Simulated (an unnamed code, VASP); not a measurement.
# AgBr: VASP beside the unnamed code

Aim: how closely do two programs agree when they are given the same cell, functional and k mesh?

Method: plane waves, with VASP 6.6.1 beside it; single point at PBEsol, in the unnamed code.

The database entry behind the starting cell differs from later determinations by our own check (about 0.6 % short of the room-temperature cell), so it need not match the best structure at ambient conditions.

**1. The structure**

Symmetry: Fm-3m, No. 225, cubic system. The conventional cell has a = 5.740 Å, b = 5.740 Å, c = 5.740 Å, α = 90.00°, β = 90.00°, γ = 90.00°. Nearest to Ag lie 6 Br at 2.87 Å. Br has 6 Ag at 2.87 Å nearest. Farther neighbours and most contacts between anions are not listed.

**2. The unnamed code: single point, PBEsol**

The unnamed code runs on its default PAW (the set named soft_2) files.

With cell and atoms fixed, the geometry can't cause a difference; cores, projectors, grids and the points listed under the comparison can.

The input, input.yaml:

```yaml
crystal:
  lattice:
    - [0.0, 2.87015, 2.87015]
    - [2.87015, 0.0, 2.87015]
    - [2.87015, 2.87015, 0.0]
  atoms:
    - { symbol: Ag, position: [0.0, 0.0, 0.0] }
    - { symbol: Br, position: [0.5, 0.5, 0.5] }
hamiltonian:
  xc: pbesol
  pseudopotentials: { kind: paw }
kpoints:
  mp_grid: { grid: [6, 6, 6] }
scf:
  occupations: { method: gaussian, width: 0.05 }
  n_extra_bands: 4
output:
  forces: true
  stress: true
  eigenvalues: true
```

The run is started by

```bash
$ dft run input.yaml --threads 2 --pin off --max-ram 4608MiB --backend cpu --events-out ev --progress --plain --runs-dir out
```

Numbers of over 12 decimals in the logs are rounded to 6 here.

Output:

```text
scf.n_extra_bands = 4 over 13 filled bands (N_el = 26.0): the run solves 17 bands
Engine: dft, aarch64-unknown-linux-gnu
Pseudopotentials: kind: paw
Pseudopotential: Ag, paw, valence charge 19, recommended cutoff 420 eV (normal), Ag.paw
Pseudopotential: Br, paw, valence charge 7, recommended cutoff 420 eV (normal), Br.paw
Functional definition: PBEsol
  exchange = pbesol_x
  correlation = pbesol_c
Crystal: 2 atoms, lattice volume = 47.287 Å³
Basis set: ecut = 420 eV, 941 PW (Γ), exchange–correlation on 60×60×60 points (8 copies of the dense FFT grid, shifted against one another)
Bands: 17, of which v1, the nominal top of the filled ones, is band 13 counted from 1 (12 counted from 0)
Symmetry: 48 space group operations
Space group: Fm-3m (ITA 225), of the structure as read, at distance tolerance 3.6e-5 Å
k-points: 16 of 216
Non-local potential: Ag, projectors of the file, l = 0: 3, l = 1: 2, l = 2: 2, l = 3: 1
Non-local potential: Br, projectors of the file, l = 0: 2, l = 1: 2, l = 2: 2
PAW form: soft (Blöchl's): semilocal exchange-correlation on the pseudo side does not see the compensation charge
PAW frozen core: Ag, regenerated for the run's functional, and the local potential with it (the file was generated under x = pbe(κ = 0.804, μ = 0.219515), c = pbe(β = 0.066725))
PAW frozen core: Br, regenerated for the run's functional, and the local potential with it (the file was generated under x = pbe(κ = 0.804, μ = 0.219515), c = pbe(β = 0.066725))
PAW one-centre angular grid: Ag, 590 points (default); XC on 64 Gauss nodes
PAW one-centre angular grid: Br, 110 points (default); XC on 64 Gauss nodes
Initial density: superposition of atomic densities (neutral atoms: chi_scale 0, normalization atom), corrected by the library's trained network
Initial wavefunctions: pseudopotential atomic-orbital guess
Functional: x = pbesol(κ = 0.804, μ = 0.123457), c = pbesol(β = 0.046)
SCF iter   1: F=—  HF=-10259.244333 eV  |F-HF|=—  |Δ(HF+E_count)|=         —  Δρ=5.78e-3  dr2=1.59e-2  ethr=1.77e-3  ⟨swp⟩=5.4  Hψ=1308  notcnv=0
preconditioner: auto → none  [insulator: Δε(μ)=0.434 eV  Ē_g=10.446 eV  σ=0.050 eV  W_gap=1.00  n_scr=14 (ndim 8)  ℏωp=22.9 eV  f_vac=0.022  D(μ)=0.00/eV (n_scr^D=0)  ε∞_Penn≈5.8]
SCF iter   2: F=—  HF=-10259.241436 eV  |F-HF|=—  |Δ(HF+E_count)|=   2.90e-3  Δρ=2.32e-3  dr2=1.75e-3  ethr=6.11e-5  ⟨swp⟩=2.7  Hψ=640  notcnv=0
SCF iter   3: F=—  HF=-10259.240996 eV  |F-HF|=—  |Δ(HF+E_count)|=   4.40e-4  Δρ=8.00e-4  dr2=2.15e-4  ethr=6.75e-6  ⟨swp⟩=2.2  Hψ=449  notcnv=0
SCF iter   4: F=—  HF=-10259.240966 eV  |F-HF|=—  |Δ(HF+E_count)|=   3.05e-5  Δρ=3.24e-4  dr2=2.57e-5  ethr=8.26e-7  ⟨swp⟩=2.2  Hψ=357  notcnv=0
SCF iter   5: F=—  HF=-10259.240988 eV  |F-HF|=—  |Δ(HF+E_count)|=   2.20e-5  Δρ=3.51e-5  dr2=2.98e-7  ethr=9.89e-8  ⟨swp⟩=1.8  Hψ=363  notcnv=0
SCF iter   6: F=-10259.240988 eV  HF=-10259.240988 eV  |F-HF|=3.06e-9  |Δ(HF+E_count)|=   1.33e-7  Δρ=3.93e-6  dr2=6.75e-9  ethr=3.85e-10  ⟨swp⟩=6.0  Hψ=1297  notcnv=0
SCF 1 converged in 6 iterations: F = -10259.240988 eV  dr2 = 6.75e-9
  greatest PAW one-centre occupation: 1.001 electrons in one spin orbital (limit 2), on the Ag atom at site 0 (counted from 0), in its partial waves of l = 0
SCF converged after 6 iterations
Free energy (F): -10259.240988 eV
Harris-Foulkes:  -10259.240988 eV  (|F-HF|=3.06e-9)
Internal energy: -10259.240988 eV  (E = F + TS)
E sigma→0 (E₀):  -10259.240988 eV
Fermi energy:    8.339637 eV
--- Per-component energies (eV) ---
  E_band       = -365.013838
  E_kinetic    = 660.829865
  E_local      = -3324.951483  (includes V_loc(G=0)·N_el)
  E_nonlocal   = 156.743135
  E_hartree    = 1452.816930
  E_xc         = -442.868118
  E_vxc        = -335.174552  (∫ρ·V_xc dr)
  E_paw        = -6040.908111  (= ΣΔE_a)
  E_vpaw       = -428.100700  (= ΣTr[D̂ρ^β])
  E_aug_tail   = 0.000298  (compensation charges beyond the density's cutoff)
  E_ewald      = -2721.318514
  E_core_change = 0.415009  (= ΣΔE_core)
  E_smearing   = -0.000000  (= −TS)
  E_closure    = -0.000000  (closes the sum)
  Σ components = -10259.240988   (vs F -10259.240988, Δ=0.00e0)
--- Forces (eV/Å), atoms counted from 1 ---
  atom   1  Ag    -0.00000000    -0.00000000    -0.00000000
  atom   2  Br     0.00000000    -0.00000000     0.00000000
  max |Σ_I F_I| component: 9.20e-31 eV/Å
--- Stress (GPa, compression-positive) ---
       -1.633938       0.000000       0.000000
        0.000000      -1.633938      -0.000000
       -0.000000       0.000000      -1.633938
  P = ⅓ Tr σ = -1.6339 GPa (-16.339 kbar)
--- Band table (eV; the first three rows and the last of 16) ---
  k-point 0: bands = [... 9 lower, 5.2634, 6.1339, 6.1339, 6.1339, 8.5858, 17.9036, 17.9036, 17.9036]
  k-point 1: bands = [... 9 lower, 5.3388, 5.7247, 6.8411, 6.8411, 9.9289, 15.9865, 17.1160, 17.1160]
  k-point 2: bands = [... 9 lower, 5.4961, 5.8194, 7.7066, 7.7066, 11.4246, 14.6209, 15.4222, 15.4222]
  k-point 15: bands = [... 9 lower, 5.6853, 5.6868, 5.7638, 6.4182, 10.9960, 15.1991, 16.1535, 16.1999]
```

The job ended after 0.72 s (2 threads of Arm Neoverse V2, shared host; peak memory 0.28 GiB).

Reading the cycles: dr2 is the Hartree energy of the density residual (eV), the measure of convergence; HF is the Harris–Foulkes estimate of the energy, which meets the free energy F at convergence.

The run ends at a pressure of -1.63 GPa.

**3. VASP: single point, PBEsol**

The same cell, functional, mesh and smearing now go to VASP, with its own data sets and cutoff.

Lines of VASP's logs that name or quote its potential files are left out.

The input, INCAR:

```
SYSTEM = AgBr
PREC = Accurate
ENCUT = 400
EDIFF = 1E-05
NELM = 100
ISMEAR = 0
SIGMA = 0.05
LREAL = .FALSE.
ALGO = Normal
GGA = PS
NBANDS = 15
LASPH = .TRUE.
LORBIT = 11
LWAVE = .FALSE.
LCHARG = .FALSE.
KPAR = 4
```

The input, POSCAR:

```
AgBr
1.0
    0.0000000000      2.8701500000      2.8701500000
    2.8701500000      0.0000000000      2.8701500000
    2.8701500000      2.8701500000      0.0000000000
Ag Br
1 1
Direct
    0.0000000000      0.0000000000      0.0000000000
    0.5000000000      0.5000000000      0.5000000000
```

The input, KPOINTS:

```
Automatic mesh
0
Gamma
6 6 6
0 0 0
```

The projector-augmented-wave data sets are Ag and Br (PBE family, release 64).

The run is started by

```bash
$ mpirun -np 4 vasp_std
```

Output:

```text
[banner, memory and clock lines left out]
running    4 mpi-ranks, on    1 nodes
 distrk:  each k-point on    1 cores,    4 groups
 distr:  one band on    1 cores,    1 groups

 POSCAR found type information on POSCAR AgBr
 POSCAR found :  2 types and       2 ions
|                                                                             |
|               ----> ADVICE to this user running VASP <----                  |
|                                                                             |
|     You enforced a specific xc type in the INCAR file but a different       |
|     [... a line on the potential file left out ...]
|     I HOPE YOU KNOW WHAT YOU ARE DOING!                                     |
|                                                                             |

 LDA part: xc-table for (Slater+PW92), standard interpolation
 POSCAR, INCAR and KPOINTS ok, starting setup
 FFT: planning ... GRIDC
 FFT: planning ... GRID_SOFT
 FFT: planning ... GRID
 WAVECAR not read
 entering main loop
       N       E                     dE             d eps       ncg     rms          rms(c)
DAV:   1     0.783774061174E+02    0.78377E+02   -0.73264E+03   512   0.859E+02
DAV:   2    -0.323901684540E+01   -0.81616E+02   -0.74692E+02   592   0.192E+02
DAV:   3    -0.580478345417E+01   -0.25658E+01   -0.25615E+01   550   0.365E+01
DAV:   4    -0.581695391980E+01   -0.12170E-01   -0.12170E-01   613   0.281E+00
DAV:   5    -0.581706234403E+01   -0.10842E-03   -0.10842E-03   585   0.257E-01    0.631E+00
DAV:   6    -0.569108237634E+01    0.12598E+00   -0.28291E-01   543   0.744E+00    0.412E+00
DAV:   7    -0.568813900398E+01    0.29434E-02   -0.50578E-02   494   0.154E+00    0.173E+00
DAV:   8    -0.568739370210E+01    0.74530E-03   -0.32776E-03   592   0.605E-01    0.287E-01
DAV:   9    -0.568734685047E+01    0.46852E-04   -0.38143E-04   571   0.249E-01    0.421E-02
DAV:  10    -0.568735304561E+01   -0.61951E-05   -0.21021E-05   552   0.632E-02
   1 F= -.56873530E+01 E0= -.56873530E+01  d E =-.141519E-13
```

OUTCAR, selected parts (step 3):

```text
ion  position               nearest neighbor table
   1  0.000  0.000  0.000-   2 2.87   2 2.87   2 2.87   2 2.87   2 2.87   2 2.87
   2  0.500  0.500  0.500-   1 2.87   1 2.87   1 2.87   1 2.87   1 2.87   1 2.87

  LATTYP: Found a face centered cubic cell.
 ALAT       =     5.7403000000

 Subroutine GETGRP returns: Found 48 space group operations
 (whereof 48 operations were pure point group operations)

The static configuration has the point symmetry O_h .

 Found     16 irreducible k-points:

   k-points           NKPTS =     16   k-points in BZ     NKDIM =     16   number of bands    NBANDS=     15

   dimension x,y,z NGX =    28 NGY =   28 NGZ =   28
   dimension x,y,z NGXF=    56 NGYF=   56 NGZF=   56

   ENCUT  =  400.0 eV  29.40 Ry    5.42 a.u.   6.62  6.62  6.62*2*pi/ulx,y,z

   NELECT =      18.0000    total number of electrons

 k-points in reciprocal lattice and weights: Automatic mesh
   0.00000000  0.00000000  0.00000000       0.005
   0.16666667  0.00000000  0.00000000       0.037
   0.33333333  0.00000000  0.00000000       0.037
   0.50000000  0.00000000  0.00000000       0.019
   0.16666667  0.16666667  0.00000000       0.028
   0.33333333  0.16666667  0.00000000       0.111
   0.50000000  0.16666667  0.00000000       0.111
  -0.33333333  0.16666667  0.00000000       0.111
  -0.16666667  0.16666667  0.00000000       0.056
[...]
-0.33333333  0.33333333  0.16666667       0.111
  -0.33333333  0.50000000  0.16666667       0.056

 average (electrostatic) potential at core
       1 -73.6811       2 -62.0477

 E-fermi :   3.7616

 k-point     1 :       0.0000    0.0000    0.0000
  band No.  band energies     occupation
    ...
      5       0.6779      2.00000
      6       0.6779      2.00000
      7       1.5512      2.00000
      8       1.5512      2.00000
      9       1.5512      2.00000
     10       4.0016      0.00000
     11      13.3099      0.00000
     12      13.3099      0.00000
     13      13.3099      0.00000
     14      14.3855      0.00000
    ...

 k-point     2 :       0.1667    0.0000    0.0000
  band No.  band energies     occupation
    ...
      5       0.7532      2.00000
      6       0.7532      2.00000
      7       1.1400      2.00000
      8       2.2577      2.00000
      9       2.2577      2.00000
     10       5.3452      0.00000
     11      11.3983      0.00000
     12      12.5238      0.00000
     13      12.5238      0.00000
     14      14.3534      0.00000
    ...

 k-point     3 :       0.3333    0.0000    0.0000
  band No.  band energies     occupation
    ...
      5       0.9106      2.00000
      6       0.9106      2.00000
      7       1.2341      2.00000
      8       3.1233      2.00000
      9       3.1233      2.00000
     10       6.8398      0.00000
     11      10.0357      0.00000
     12      10.8311      0.00000
     13      10.8311      0.00000
     14      14.6373      0.00000
    ...

  Total       -0.5522885     -0.5522885     -0.5522885     -0.0000000      0.0000000     -0.0000000
  in kB      -18.7125420    -18.7125420    -18.7125420     -0.0000000      0.0000000     -0.0000000
  external PRESSURE =     -18.7125420 kB  Pullay stress =       0.0000000 kB

  energy-cutoff  :      400.00
  volume of cell :       47.29
      direct lattice vectors                 reciprocal lattice vectors
     0.000000000  2.870150000  2.870150000    -0.174206923  0.174206923  0.174206923
     2.870150000  0.000000000  2.870150000     0.174206923 -0.174206923  0.174206923
     2.870150000  2.870150000  0.000000000     0.174206923  0.174206923 -0.174206923

 POSITION                                       TOTAL-FORCE (eV/Angst)
 -----------------------------------------------------------------------------------
      0.00000      0.00000      0.00000         0.000000     -0.000000     -0.000000
      2.87015      2.87015      2.87015        -0.000000      0.000000      0.000000
 -----------------------------------------------------------------------------------
    total drift:                                0.000000      0.000000      0.000000

  FREE ENERGIE OF THE ION-ELECTRON SYSTEM (eV)
  ---------------------------------------------------
  free  energy   TOTEN  =        -5.6873530456 eV

  energy  without entropy=       -5.6873530456  energy(sigma->0) =       -5.68735305

 total charge
# of ion       s       p       d       tot
------------------------------------------
    1        0.230   0.156   9.339   9.724
    2        1.609   3.166   0.028   4.803
--------------------------------------------------
tot          1.839   3.322   9.366  14.527

[... 3 further parts left out ...]
```

The run ends at a pressure of -1.87 GPa.

**4. Differences**

Known differences besides the PAW data sets themselves: the data sets hold 26 valence electrons in the unnamed code (default PAW (the set named soft_2) files) and 18 in VASP; the cutoff is 420 eV in the unnamed code and 400 eV in VASP; the unnamed code makes its cores anew for this functional, VASP keeps those of its PBE data sets. Total energies have different zeros and are not compared.

Both answers:

| quantity | unnamed code | VASP | difference |
| --- | --- | --- | --- |
| pressure (GPa) | -1.63 | -1.87 | +0.24 |
| gap on the k mesh (eV) | 0.502 | 0.501 | +0.001 |

**5. Summary of results**

```json
{"difference in gap on the k mesh (single point, PBEsol)": "9.4e-4 eV"}
```

What this shows: The difference in gap on the k mesh is 9.4e-4 eV (single point, PBEsol), within the 0.08 eV picked in this series as the mark of a large difference. Differences of this kind measure data sets and numerical settings, not the functional's error against experiment.

[Lines on the potential files, build, host, timing and source positions are cut from VASP's logs without a mark.]

[Logs are printed without paths, hosts, clocks, repeated set-up lines and the standing remarks that a program may print on its own settings, such as how far it seeks lower states.]

[Hosts, paths, dates, database ids (printed as entryN), source tags and the programs' standing remarks are cut or masked in the printed files.]
